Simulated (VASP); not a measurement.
# TiSb2 (I4/mcm) in VASP: notebook, part 2 of 2

VASP 6.6.1. The steps go on from the part before.

## (3) Single point, PBEsol

This run uses another cell than the first one, of 20.96 Å³/atom.

INCAR

```
SYSTEM = TiSb2
PREC     = Accurate       ! precision mode
ENCUT    = 520            ! plane-wave cutoff, eV
EDIFF    = 1E-6           ! SCF threshold, eV
ISMEAR   = 0              ! smearing method
SIGMA    = 0.1            ! smearing width, eV
LREAL    = .FALSE.        ! projectors in reciprocal space
LASPH    = .TRUE.         ! aspherical terms in the spheres
NELM     = 60             ! most SCF steps
ALGO     = Normal         ! electronic algorithm
ISIF     = 2              ! what is computed and relaxed
LWAVE    = .FALSE.        ! write WAVECAR
LCHARG   = .FALSE.        ! write CHGCAR
GGA      = PS             ! functional
NBANDS   = 56             ! bands
```

KPOINTS

```
regular mesh
0
G
  6 6 6
  0 0 0
```

POSCAR

```
TiSb2
1.0
    6.6350390406      0.0000000000      0.0000000000
    0.0000000000      6.6350390406      0.0000000000
    0.0000000000      0.0000000000      5.7140516366
Ti Sb
4 8
Direct
    0.0000000000      0.0000000000      0.2500000000
    0.0000000000      0.0000000000      0.7500000000
    0.5000000000      0.5000000000      0.7500000000
    0.5000000000      0.5000000000      0.2500000000
    0.1530026771      0.6530026771      0.0000000000
    0.3469973229      0.1530026771      0.0000000000
    0.3469973229      0.8469973229      0.5000000000
    0.1530026771      0.3469973229      0.5000000000
    0.6530026771      0.1530026771      0.5000000000
    0.8469973229      0.6530026771      0.5000000000
    0.8469973229      0.3469973229      0.0000000000
    0.6530026771      0.8469973229      0.0000000000
```

Potentials or basis: VASP PAW PBE potentials, release 64 (Ti_sv, Sb).

Started as:

```sh
$ cat potpaw_PBE.64/Ti_sv/POTCAR potpaw_PBE.64/Sb/POTCAR > POTCAR
$ mpirun -np 1 vasp_std > vasp.out
```

It took 16 min on 1 thread of Intel Xeon 8259CL, shared host; peak memory 0.59 GiB.

The run converged. Its results:

- Free energy: -75.4739 eV
- Pressure: 0.1 GPa
- Largest force: 0.005 eV/Å
- Band gap on the k mesh: zero (bands 44 and 45 overlap by 0.39 eV)

Forces on the atoms (eV/Å):
```
Ti   0.000  0.000  0.000
Ti   0.000  0.000  0.000
Ti   0.000  0.000  0.000
Ti   0.000  0.000  0.000
Sb   0.003  0.003  0.000
Sb  -0.003  0.003  0.000
Sb  -0.003 -0.003  0.000
Sb   0.003 -0.003  0.000
Sb   0.003  0.003  0.000
Sb  -0.003  0.003  0.000
Sb  -0.003 -0.003  0.000
Sb   0.003 -0.003  0.000
```

Stress tensor (GPa, compression positive):
```
 0.26  0.00  0.00
 0.00  0.26  0.00
 0.00  0.00 -0.25
```

Levels at points of the mesh, in eV from the Fermi level:
```csv
k point,band 42,band 43,band 44,band 45,band 46,band 47
"(0.00, 0.00, 0.00)",-0.56,-0.52,0.38,0.60,0.60,0.67
"(0.50, 0.00, 0.00)",-1.31,-0.81,-0.81,0.93,0.93,1.13
"(0.50, 0.50, 0.00)",-0.75,-0.66,-0.66,0.33,0.33,0.70
"(0.00, 0.00, 0.50)",-0.61,-0.14,-0.14,0.39,0.39,0.40
"(0.50, 0.00, 0.50)",-0.58,-0.58,-0.58,0.51,0.51,0.51
"(0.50, 0.50, 0.50)",-1.07,-1.07,-1.07,0.04,0.04,0.04
```

Caveat: the PAW data sets were made with another functional, which shifts forces and pressure a little; spin-orbit coupling is left out, which moves the levels of the heavy elements.

## (4) Single point, PBEsol (biaxial strain in the a-b plane: +1.0 %)

INCAR

```
PREC = Accurate
ENCUT = 520
EDIFF = 1E-6
ISMEAR = 0
SIGMA = 0.1
LREAL = F
LASPH = T
NELM = 80
ALGO = Normal
ISIF = 2
LWAVE = F
LCHARG = F
GGA = PS
NBANDS = 56
```

KPOINTS

```
Automatic mesh
0
Gamma
  6 6 6
```

POSCAR, as its differences from that of step 3:

```diff
@@ -2,5 +2,5 @@
 1.0
-    6.6350390406      0.0000000000      0.0000000000
-    0.0000000000      6.6350390406      0.0000000000
-    0.0000000000      0.0000000000      5.7140516366
+    6.7013894309      0.0000000000      0.0000000000
+    0.0000000000      6.7013894309      0.0000000000
+    0.0000000000      0.0000000000      5.6797673242
 Ti Sb
```

Started as:

```sh
$ cat potpaw_PBE.64/Ti_sv/POTCAR potpaw_PBE.64/Sb/POTCAR > POTCAR
$ mpirun -np 1 vasp_std > vasp.out
```

It took 11 min on 1 thread of Intel Xeon Platinum 8175M at 2.50GHz (Skylake/Cascade Lake), shared host; peak memory 0.59 GiB.

It converged, with:

```yaml
Free_energy: -75.4537 eV
Pressure: -1.4 GPa
Largest_force: 0.020 eV/Å
Band_gap_on_the_k_mesh: zero (bands 44 and 45 overlap by 0.32 eV)
```

Forces in eV/Å, atoms in the order of the input:
```
Ti   0.000  0.000  0.000
Ti   0.000  0.000  0.000
Ti   0.000  0.000  0.000
Ti   0.000  0.000  0.000
Sb  -0.014 -0.014  0.000
Sb   0.014 -0.014  0.000
Sb   0.014  0.014  0.000
Sb  -0.014  0.014  0.000
Sb  -0.014 -0.014  0.000
Sb   0.014 -0.014  0.000
Sb   0.014  0.014  0.000
Sb  -0.014  0.014  0.000
```

Stress tensor (GPa, compression positive):
```
-1.79  0.00  0.00
 0.00 -1.79  0.00
 0.00  0.00 -0.56
```

Levels at points of the mesh, in eV from the Fermi level:
```csv
k point,band 41,band 42,band 43,band 44,band 45,band 46,band 47,band 48
"(0.00, 0.00, 0.00)",-0.62,-0.61,-0.59,0.35,0.59,0.59,0.65,0.73
"(0.50, 0.00, 0.00)",-1.40,-1.40,-0.86,-0.86,0.86,0.86,1.10,1.10
"(0.50, 0.50, 0.00)",-0.80,-0.80,-0.66,-0.66,0.28,0.28,0.68,0.68
"(0.00, 0.00, 0.50)",-0.56,-0.56,-0.08,-0.08,0.36,0.36,0.37,0.37
"(0.50, 0.00, 0.50)",-0.60,-0.60,-0.60,-0.60,0.48,0.48,0.48,0.48
"(0.50, 0.50, 0.50)",-0.96,-0.96,-0.96,-0.96,0.03,0.03,0.03,0.03
```

Caveat: the cell differs from its parent crystal (biaxial strain in the a-b plane: +1.0 %); the PAW data sets were made with another functional, which shifts forces and pressure a little; spin-orbit coupling is left out, which moves the levels of the heavy elements.

## (5) Summary

| cell | gap on the mesh (eV) | pressure (GPa) | largest force (eV/Å) |
| --- | --- | --- | --- |
| a = 6.569, b = 6.569, c = 5.657 Å, 12 atoms | none | 3.3 | 0.03 |
| a = 6.635, b = 6.635, c = 5.714 Å, 12 atoms | none | 0.1 | - |
| a = 6.701, b = 6.701, c = 5.680 Å, 12 atoms | none | -1.4 | 0.02 |

Alike in all rows: task single point; level PBEsol; potentials or basis VASP PAW PBE potentials, release 64 (Ti_sv, Sb); no spin polarisation; k mesh 6 × 6 × 6; cutoff (eV) 520; smearing gaussian 0.1 eV.

Caveats: the PAW data sets were made with another functional, which shifts forces and pressure a little; spin-orbit coupling is left out, which moves the levels of the heavy elements; the cell stands under pressure (at least some runs).

Absolute energies hang on the potentials; compare differences alone.
